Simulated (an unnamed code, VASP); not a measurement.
## Cross-check of SiO2 between VASP and the unnamed code

Aim: how closely do two programs agree when they are given the same cell, functional and k mesh? The structure shown is the end of the unnamed-code relaxation below.

Main program and level: unnamed code; plane waves, with VASP 6.6.1 beside it; PBEsol.

## 1. Starting point

Symmetry: P4_12_12, No. 92, tetragonal system. Conventional cell: a = 5.080 Å, b = 5.080 Å, c = 7.038 Å, α = 90.00°, β = 90.00°, γ = 90.00°. Si has 4 O at 1.62 Å nearest. O has 2 Si at 1.62 Å nearest. Farther neighbours and most contacts between anions are not listed.

## 2. The unnamed code: relaxation, PBEsol

The unnamed code runs on its PAW soft_1 files.

This run makes the geometry at which the two programs are then compared.

Input file input.yaml:

```yaml
crystal:
  lattice:
    - [5.07978894, 0.0, 0.0]
    - [0.0, 5.07978894, 0.0]
    - [0.0, 0.0, 6.969934958]
  atoms:
    - { symbol: Si, position: [0.2978959, 0.2978959, 0.0] }
    - { symbol: Si, position: [0.2021041, 0.7978959, 0.25] }
    - { symbol: Si, position: [0.7021041, 0.7021041, 0.5] }
    - { symbol: Si, position: [0.7978959, 0.2021041, 0.75] }
    - { symbol: O, position: [0.2396495, 0.101571, 0.1781628] }
    - { symbol: O, position: [0.398429, 0.7396495, 0.4281628] }
    - { symbol: O, position: [0.7603505, 0.898429, 0.6781628] }
    - { symbol: O, position: [0.601571, 0.2603505, 0.9281628] }
    - { symbol: O, position: [0.7396495, 0.398429, 0.5718372] }
    - { symbol: O, position: [0.898429, 0.7603505, 0.3218372] }
    - { symbol: O, position: [0.2603505, 0.601571, 0.0718372] }
    - { symbol: O, position: [0.101571, 0.2396495, 0.8218372] }
kpoints:
  mp_grid: { grid: [6, 6, 4] }
scf:
  occupations: { method: fermi_dirac, width: 0.02 }
hamiltonian:
  xc: pbesol
  pseudopotentials: { kind: paw, paw: { folder: soft_1 }, xc_functional: pbe }
basis:
  ecutwfc: 600
output:
  forces: true
  stress: true
relax:
  f_tol: 0.005
  max_steps: 70
  cell: { stress_tol: 0.02, p_target: 0, fix: [a, b, alpha, beta, gamma] }
```

On the command line:

```
dft run input.yaml --threads 4 --pin off --max-ram 10240MiB --backend cpu --events-out ev --progress --plain --runs-dir out
```

Numbers of over 12 decimals in the logs are rounded to 6 here.

Output:

```text
Engine: dft, x86_64-unknown-linux-gnu
Pseudopotentials: kind: paw
Pseudopotential: Si, paw, valence charge 4, recommended cutoff 420 eV (normal), soft_1/Si.paw
Pseudopotential: O, paw, valence charge 6, recommended cutoff 420 eV (normal), soft_1/O.paw
Functional definition: PBEsol
  exchange = pbesol_x
  correlation = pbesol_c
Crystal: 12 atoms, lattice volume = 179.854 Å³
Basis set: ecut = 600 eV, 5999 PW (Γ), exchange–correlation on 90×90×120 points (8 copies of the dense FFT grid, shifted against one another)
Bands: 44, of which v1, the nominal top of the filled ones, is band 32 counted from 1 (31 counted from 0)
Symmetry: 8 space group operations
Space group: P41212 (ITA 92), of the structure as read, at distance tolerance 5.6e-5 Å
k-points: 30 of 144 (time reversal used)
Non-local potential: Si, projectors of the file, l = 0: 2, l = 1: 2, l = 2: 1
Non-local potential: O, projectors of the file, l = 0: 2, l = 1: 2, l = 2: 1
PAW form: soft (Blöchl's): semilocal exchange-correlation on the pseudo side does not see the compensation charge
PAW frozen core: Si, regenerated for the run's functional, and the local potential with it (the file was generated under x = pbe(κ = 0.804, μ = 0.219515), c = pbe(β = 0.066725))
PAW frozen core: O, regenerated for the run's functional, and the local potential with it (the file was generated under x = pbe(κ = 0.804, μ = 0.219515), c = pbe(β = 0.066725))
PAW one-centre angular grid: Si, 110 points (default); XC on 64 Gauss nodes
PAW one-centre angular grid: O, 110 points (default); XC on 64 Gauss nodes
Initial density: superposition of atomic densities (chi_scale 0.1, normalization cell, long waves kept (reshape's long-wave potential 0.00 eV rms))
Initial wavefunctions: pseudopotential atomic-orbital guess
Functional: x = pbesol(κ = 0.804, μ = 0.123457), c = pbesol(β = 0.046)
SCF iter   1: F=—  HF=-6992.429899 eV  |F-HF|=—  |Δ(HF+E_count)|=         —  Δρ=1.13e-1  dr2=2.12e1  ethr=3.10e-3  ⟨swp⟩=7.1  Hψ=6398  notcnv=0  defer=28
preconditioner: auto → Resta (q_TF=auto, 2.297 Å⁻¹)  ε∞=2.6  [insulator: Δε(μ)=6.885 eV  Ē_g=17.575 eV  σ=0.020 eV  W_gap=1.00  n_scr=36 (ndim 8)  ℏωp=22.2 eV  f_vac=0.130  D(μ)=0.00/eV (n_scr^D=0)  ε∞_Penn≈2.6]
SCF iter   2: F=—  HF=-6986.646271 eV  |F-HF|=—  |Δ(HF+E_count)|=    5.78e0  Δρ=4.06e-2  dr2=1.19e0  ethr=3.10e-3  ⟨swp⟩=4.8  Hψ=3682  notcnv=0  defer=160
SCF iter   3: F=—  HF=-6986.508385 eV  |F-HF|=—  |Δ(HF+E_count)|=   1.38e-1  Δρ=1.93e-2  dr2=3.84e-1  ethr=1.86e-3  ⟨swp⟩=2.0  Hψ=1359  notcnv=0  defer=160
SCF iter   4: F=—  HF=-6986.506491 eV  |F-HF|=—  |Δ(HF+E_count)|=   1.89e-3  Δρ=1.54e-3  dr2=4.17e-3  ethr=6.00e-4  ⟨swp⟩=3.0  Hψ=2311  notcnv=0  defer=160
SCF iter   5: F=—  HF=-6986.515005 eV  |F-HF|=—  |Δ(HF+E_count)|=   8.51e-3  Δρ=3.90e-4  dr2=2.11e-4  ethr=6.52e-6  ⟨swp⟩=3.4  Hψ=2297  notcnv=0  defer=160
SCF iter   6: F=—  HF=-6986.515289 eV  |F-HF|=—  |Δ(HF+E_count)|=   2.84e-4  Δρ=7.09e-5  dr2=1.06e-5  ethr=3.29e-7  ⟨swp⟩=2.0  Hψ=2079  notcnv=0  defer=160
SCF iter   7: F=—  HF=-6986.515259 eV  |F-HF|=—  |Δ(HF+E_count)|=   3.00e-5  Δρ=1.20e-5  dr2=2.24e-7  ethr=1.66e-8  ⟨swp⟩=2.0  Hψ=2369  notcnv=0  defer=160
SCF iter   8: F=-6986.515260 eV  HF=-6986.515260 eV  |F-HF|=2.57e-8  |Δ(HF+E_count)|=   8.19e-7  Δρ=2.68e-6  dr2=9.56e-9  ethr=1.56e-10  ⟨swp⟩=5.2  Hψ=4960  notcnv=0
SCF 1 converged in 8 iterations: F = -6986.515260 eV  dr2 = 9.56e-9
  greatest PAW one-centre occupation: 0.858 electrons in one spin orbital (limit 2), on the O atom at site 11 (counted from 0), in its partial waves of l = 0
relax step   1: F+E_penalty+E_count = -6986.51526020 eV  Δ(F+E_penalty+E_count) = +0.000e0 eV  max|allowed force component| = 3.351e-1 eV/Å  Δτ_max = 0.0000 Å  P = -2.206 GPa  Ω = 179.854 Å³  fix = [a, b, alpha, beta, gamma]  reactions: a -3.035, b -3.035 GPa  (8 SCF iters, dr2 threshold 1.00e-7 eV, accepted)
[...]
relax step   5: F+E_penalty+E_count = -6986.54155167 eV  Δ(F+E_penalty+E_count) = -5.284e-4 eV  max|allowed force component| = 2.603e-3 eV/Å  Δτ_max = 0.0103 Å  P = -0.352 GPa  Ω = 181.475 Å³  energy of the carried Pulay correction = -1.845e-4 eV  fix = [a, b, alpha, beta, gamma]  reactions: a -0.533, b -0.533 GPa  (6 SCF iters, dr2 threshold 1.01e-8 eV, accepted)
[...]
relax step   6: F+E_penalty+E_count = -6986.54155360 eV  Δ(F+E_penalty+E_count) = -1.926e-6 eV  max|allowed force component| = 3.897e-4 eV/Å  Δτ_max = 0.0021 Å  P = -0.342 GPa  Ω = 181.623 Å³  energy of the carried Pulay correction = -2.012e-4 eV  fix = [a, b, alpha, beta, gamma]  reactions: a -0.511, b -0.511 GPa  (7 SCF iters, accepted)
[...]
relax step   7: F+E_penalty+E_count = -6986.54177961 eV  Δ(F+E_penalty+E_count) = -2.260e-4 eV  max|allowed force component| = 4.350e-4 eV/Å  Δτ_max = 0.0000 Å  P = -0.341 GPa  Ω = 181.623 Å³  fix = [a, b, alpha, beta, gamma]  reactions: a -0.510, b -0.510 GPa  stress off target by 3.17e-3 GPa on what of the cell is left free  SCF on the basis re-selected at this cell (its energy is not comparable with the rows above)  (5 SCF iters)
basis re-selected at this cell: Δ(F+E_penalty+E_count) = -2.260e-4 eV, ΔP = +0.001 GPa vs the last step (what re-selecting the basis moved, of the pressure what is left beyond the Pulay correction that the steps carried, after the strain that the cell walked since its last selection, with what the two solves' SCF thresholds leave and, on support functions, any second-order correction that the steps lacked; it is no m [...]
SCF converged after 5 iterations
Free energy (F): -6986.541780 eV
Harris-Foulkes:  -6986.541780 eV  (|F-HF|=1.57e-10)
Internal energy: -6986.541780 eV  (E = F + TS)
E sigma→0 (E₀):  -6986.541780 eV
Fermi energy:    3.650159 eV
--- Per-component energies (eV) ---
  E_band       = -386.307415
  E_kinetic    = 1547.900673
  E_local      = -4638.796392  (includes V_loc(G=0)·N_el)
  E_nonlocal   = 510.776025
  E_hartree    = 1739.979267
  E_xc         = -792.374663
  E_vxc        = -920.949387  (∫ρ·V_xc dr)
  E_paw        = -3256.558423  (= ΣΔE_a)
  E_vpaw       = -365.198562  (= ΣTr[D̂ρ^β])
  E_aug_tail   = 0.001632  (compensation charges beyond the density's cutoff)
  E_ewald      = -2097.878445
  E_core_change = 0.408546  (= ΣΔE_core)
  E_smearing   = -0.000000  (= −TS)
  E_closure    = -0.000000  (closes the sum)
  Σ components = -6986.541780   (vs F -6986.541780, Δ=0.00e0)
--- Forces (eV/Å), atoms counted from 1 ---
  atom   1  Si    -0.00040270    -0.00040270    -0.00000000
  atom   2  Si     0.00040270    -0.00040270     0.00000000
  atom   3  Si     0.00040270     0.00040270    -0.00000000
  atom   4  Si    -0.00040270     0.00040270     0.00000000
  atom   5  O     -0.00005111     0.00012218    -0.00043496
  atom   6  O     -0.00012218    -0.00005111    -0.00043496
  atom   7  O      0.00005111    -0.00012218    -0.00043496
  atom   8  O      0.00012218     0.00005111    -0.00043496
  atom   9  O     -0.00005111    -0.00012218     0.00043496
  atom  10  O     -0.00012218     0.00005111     0.00043496
  atom  11  O      0.00005111     0.00012218     0.00043496
  atom  12  O      0.00012218    -0.00005111     0.00043496
  max |Σ_I F_I| component: 7.81e-18 eV/Å
--- Stress (GPa, compression-positive) ---
       -0.509925       0.000000      -0.000000
        0.000000      -0.509925       0.000000
       -0.000000       0.000000      -0.003165
  P = ⅓ Tr σ = -0.3410 GPa (-3.410 kbar)
--- Relaxed structure (6 steps of the walk, 6 accepted, 1 SCFs on fresh bases) ---
  F+E_penalty+E_count = -6986.54177961 eV   max|allowed force component| = 4.350e-4 eV/Å   (the final SCF, on the basis selected at the relaxed cell)
  cell:  # Å, volume = 181.6226 Å³
    - [5.07978894, 0, 0]
    - [0, 5.07978894, 0]
    - [0, 0, 7.038476]
  atoms:
    - { symbol: Si, position: [0.293687, 0.293687, 0] }
    - { symbol: Si, position: [0.206313, 0.793687, 0.25] }
    - { symbol: Si, position: [0.706313, 0.706313, 0.5] }
    - { symbol: Si, position: [0.793687, 0.206313, 0.75] }
    - { symbol: O, position: [0.241187, 0.092682, 0.174370] }
    - { symbol: O, position: [0.407318, 0.741187, 0.424370] }
    - { symbol: O, position: [0.758813, 0.907318, 0.674370] }
    - { symbol: O, position: [0.592682, 0.258813, 0.924370] }
    - { symbol: O, position: [0.741187, 0.407318, 0.575630] }
    - { symbol: O, position: [0.907318, 0.758813, 0.325630] }
    - { symbol: O, position: [0.258813, 0.592682, 0.075630] }
    - { symbol: O, position: [0.092682, 0.241187, 0.825630] }
```

Together with a second run for the bands (not shown), it took 52 s on 4 threads of Intel Xeon Platinum 8375C at 2.90GHz (Ice Lake), shared host.

## 3. VASP: single point, PBEsol, pair 1

The same cell, functional, mesh and smearing now go to VASP, with its own data sets.

Lines of VASP's logs that name or quote its potential files are left out.

Input file INCAR:

```
SYSTEM = SiO2
PREC = Accurate
ENCUT = 600
EDIFF = 1E-06
NELM = 120
ISMEAR = -1
SIGMA = 0.02
LREAL = .FALSE.
ALGO = Normal
GGA = PS
NBANDS = 44
LORBIT = 11
LWAVE = .FALSE.
LCHARG = .FALSE.
ISIF = 2
LASPH = .TRUE.
GGA_COMPAT = .FALSE.
EFERMI = MIDGAP
KPAR = 2
```

Input file POSCAR:

```
SiO2
1.0
    5.0797889400      0.0000000000      0.0000000000
    0.0000000000      5.0797889400      0.0000000000
    0.0000000000      0.0000000000      7.0384762944
Si O
4 8
Direct
    0.2936874691      0.2936874691      0.0000000000
    0.2063125309      0.7936874691      0.2500000000
    0.7063125309      0.7063125309      0.5000000000
    0.7936874691      0.2063125309      0.7500000000
    0.2411873997      0.0926824798      0.1743700558
    0.4073175202      0.7411873997      0.4243700558
    0.7588126003      0.9073175202      0.6743700558
    0.5926824798      0.2588126003      0.9243700558
    0.7411873997      0.4073175202      0.5756299442
    0.9073175202      0.7588126003      0.3256299442
    0.2588126003      0.5926824798      0.0756299442
    0.0926824798      0.2411873997      0.8256299442
```

Input file KPOINTS:

```
Automatic mesh
0
Gamma
6 6 4
0 0 0
```

PAW data sets: Si and O (PBE family, release 64).

On the command line:

```
mpirun -np 2 vasp_std
```

Output:

```text
[banner, memory and clock lines left out]
running    2 mpi-ranks, on    1 nodes
 distrk:  each k-point on    1 cores,    2 groups
 distr:  one band on    1 cores,    1 groups

 POSCAR found type information on POSCAR SiO
 POSCAR found :  2 types and      12 ions
|                                                                             |
|               ----> ADVICE to this user running VASP <----                  |
|                                                                             |
|     You enforced a specific xc type in the INCAR file but a different       |
|     [... a line on the potential file left out ...]
|     I HOPE YOU KNOW WHAT YOU ARE DOING!                                     |
|                                                                             |

 LDA part: xc-table for (Slater+PW92), standard interpolation
 POSCAR, INCAR and KPOINTS ok, starting setup
 FFT: planning ... GRIDC
 FFT: planning ... GRID_SOFT
 FFT: planning ... GRID
 WAVECAR not read
 entering main loop
       N       E                     dE             d eps       ncg     rms          rms(c)
DAV:   1     0.436481467214E+03    0.43648E+03   -0.35019E+04  2640   0.147E+03
DAV:   2    -0.747899818110E+02   -0.51127E+03   -0.49366E+03  3396   0.322E+02
DAV:   3    -0.110187117645E+03   -0.35397E+02   -0.35226E+02  3168   0.897E+01
DAV:   4    -0.110685628650E+03   -0.49851E+00   -0.49736E+00  3328   0.116E+01
DAV:   5    -0.110694770411E+03   -0.91418E-02   -0.91340E-02  3216   0.155E+00    0.286E+01
DAV:   6    -0.988553877946E+02    0.11839E+02   -0.45397E+01  3084   0.307E+01    0.139E+01
DAV:   7    -0.987565116935E+02    0.98876E-01   -0.13005E+00  3108   0.475E+00    0.508E+00
DAV:   8    -0.987122270635E+02    0.44285E-01   -0.66126E-02  3236   0.163E+00    0.186E+00
DAV:   9    -0.987209356157E+02   -0.87086E-02   -0.31713E-02  2896   0.107E+00    0.380E-01
DAV:  10    -0.987258693170E+02   -0.49337E-02   -0.68138E-03  3036   0.364E-01    0.128E-01
DAV:  11    -0.987259589902E+02   -0.89673E-04   -0.18807E-03  3184   0.218E-01    0.352E-02
DAV:  12    -0.987259865107E+02   -0.27520E-04   -0.64350E-05  3088   0.409E-02    0.265E-02
DAV:  13    -0.987260026340E+02   -0.16123E-04   -0.36326E-05  2944   0.285E-02    0.390E-03
DAV:  14    -0.987260033709E+02   -0.73685E-06   -0.11433E-06  2288   0.563E-03
   1 F= -.98726003E+02 E0= -.98726003E+02  d E =0.000000E+00
```

OUTCAR, selected parts (step 3):

```text
ion  position               nearest neighbor table
   1  0.294  0.294  0.000-   5 1.62  12 1.62  11 1.62   8 1.62   2 3.12   4 3.12   2 3.12   4 3.12

  LATTYP: Found a simple tetragonal cell.
 ALAT       =     5.0797889400
 C/A-ratio  =     1.3855843968

 Subroutine GETGRP returns: Found  8 space group operations
 (whereof  2 operations were pure point group operations)

The static configuration has the point symmetry C_2 .
 The point group associated with its full space group is D_4 .

 Found     30 irreducible k-points:

   k-points           NKPTS =     30   k-points in BZ     NKDIM =     30   number of bands    NBANDS=     44

   dimension x,y,z NGX =    42 NGY =   42 NGZ =   56
   dimension x,y,z NGXF=    84 NGYF=   84 NGZF=  112

   ENCUT  =  600.0 eV  44.10 Ry    6.64 a.u.  10.15 10.15 14.06*2*pi/ulx,y,z

   NELECT =      64.0000    total number of electrons

 k-points in reciprocal lattice and weights: Automatic mesh
   0.00000000  0.00000000  0.00000000       0.007
   0.16666667  0.00000000  0.00000000       0.028
   0.33333333  0.00000000  0.00000000       0.028
   0.50000000  0.00000000  0.00000000       0.014
   0.16666667  0.16666667  0.00000000       0.028
   0.33333333  0.16666667  0.00000000       0.056
   0.50000000  0.16666667  0.00000000       0.028
   0.33333333  0.33333333  0.00000000       0.028
   0.50000000  0.33333333  0.00000000       0.028
[...]
0.50000000  0.33333333  0.50000000       0.028
   0.50000000  0.50000000  0.50000000       0.007

 average (electrostatic) potential at core
       1 -87.7097       2 -87.7097       3 -87.7097       4 -87.7097       5 -73.7845
       6 -73.7845       7 -73.7845       8 -73.7845       9 -73.7845      10 -73.7845
      11 -73.7845      12 -73.7845

 E-fermi :   2.4755

 k-point     1 :       0.0000    0.0000    0.0000
  band No.  band energies     occupation
    ...
     28      -1.4645      2.00000
     29      -0.9929      2.00000
     30      -0.5474      2.00000
     31      -0.5474      2.00000
     32      -0.2928      2.00000
     33       5.2437      0.00000
     34       8.3308      0.00000
     35       8.3308      0.00000
     36       8.5736      0.00000
     37       8.5736      0.00000
    ...

 k-point     2 :       0.1667    0.0000    0.0000
  band No.  band energies     occupation
    ...
     28      -1.4482      2.00000
     29      -1.0378      2.00000
     30      -0.6507      2.00000
     31      -0.5743      2.00000
     32      -0.3806      2.00000
     33       5.5269      0.00000
     34       8.3955      0.00000
     35       8.4279      0.00000
     36       8.5972      0.00000
     37       8.6310      0.00000
    ...

 k-point     3 :       0.3333    0.0000    0.0000
  band No.  band energies     occupation
    ...
     28      -1.2616      2.00000
     29      -1.0067      2.00000
     30      -0.8670      2.00000
     31      -0.6515      2.00000
     32      -0.6129      2.00000
     33       6.2518      0.00000
     34       8.1925      0.00000
     35       8.6112      0.00000
     36       8.7059      0.00000
     37       8.8855      0.00000
    ...

  Total       -0.3354154     -0.3354154      0.1815720      0.0000000      0.0000000      0.0000000
  in kB       -2.9588544     -2.9588544      1.6017306      0.0000000      0.0000000      0.0000000
  external PRESSURE =      -1.4386594 kB  Pullay stress =       0.0000000 kB

  energy-cutoff  :      600.00
  volume of cell :      181.62
      direct lattice vectors                 reciprocal lattice vectors
     5.079788940  0.000000000  0.000000000     0.196858573  0.000000000  0.000000000
     0.000000000  5.079788940  0.000000000     0.000000000  0.196858573  0.000000000
     0.000000000  0.000000000  7.038476294     0.000000000  0.000000000  0.142076205

 POSITION                                       TOTAL-FORCE (eV/Angst)
 -----------------------------------------------------------------------------------
      1.49187      1.49187      0.00000         0.017867      0.017867      0.000000
      1.04802      4.03176      1.75962        -0.017867      0.017867      0.000000
      3.58792      3.58792      3.51924        -0.017867     -0.017867      0.000000
      4.03176      1.04802      5.27886         0.017867     -0.017867      0.000000
      1.22518      0.47081      1.22730        -0.000356      0.006198      0.003656
      2.06909      3.76508      2.98692        -0.006198     -0.000356      0.003656
      3.85461      4.60898      4.74654         0.000356     -0.006198      0.003656
      3.01070      1.31471      6.50616         0.006198      0.000356      0.003656
      3.76508      2.06909      4.05156        -0.000356     -0.006198     -0.003656
      4.60898      3.85461      2.29194        -0.006198      0.000356     -0.003656
      1.31471      3.01070      0.53232         0.000356      0.006198     -0.003656
      0.47081      1.22518      5.81118         0.006198     -0.000356     -0.003656
 -----------------------------------------------------------------------------------
    total drift:                               -0.000000      0.000000     -0.000000

  FREE ENERGIE OF THE ION-ELECTRON SYSTEM (eV)
  ---------------------------------------------------
  free  energy   TOTEN  =       -98.7260033709 eV

  energy  without entropy=      -98.7260033709  energy(sigma->0) =      -98.72600337

 total charge
# of ion       s       p       d       tot
------------------------------------------
    1        0.643   0.998   0.000   1.641
    2        0.643   0.998   0.000   1.641
    3        0.643   0.998   0.000   1.641
    4        0.643   0.998   0.000   1.641
    5        1.539   3.687   0.000   5.227
    6        1.539   3.687   0.000   5.227
    7        1.539   3.687   0.000   5.227
    8        1.539   3.687   0.000   5.227
    9        1.539   3.687   0.000   5.227
   10        1.539   3.687   0.000   5.227
   11        1.539   3.687   0.000   5.227
   12        1.539   3.687   0.000   5.227
--------------------------------------------------
tot         14.887  33.490   0.000  48.377

[... 3 further parts left out ...]
```

The run ends at a pressure of -0.14 GPa, with forces up to 0.025 eV/Å.

## 4. Side by side

Known differences besides the potentials themselves: the unnamed code makes its cores anew for this functional, VASP keeps those of its PBE data sets; the unnamed code's pressure holds a Pulay correction, VASP's none. Total energies have different zeros and are not compared.

Both answers:

```
              quantity  unnamed  VASP  difference
        pressure (GPa)   -0.34  -0.14       -0.20
gap on the k mesh (eV)   5.539  5.537      +0.002
```

The largest component of a force difference here is 18 meV/Å. A gap on the mesh is an upper bound, since the band edges may lie between its points.

(Part 1 of 2 ends here.)

[Lines on the potential files, build, host, timing and source positions are cut from VASP's logs without a mark.]

[Logs are printed without paths, hosts, clocks, repeated set-up lines and the standing remarks that a program may print on its own settings, such as how far it seeks lower states.]

[Hosts, paths, dates, database ids (printed as entryN), source tags and the programs' standing remarks are cut or masked in the printed files.]

[VASP runs that did not converge can be left out without a line of their own.]
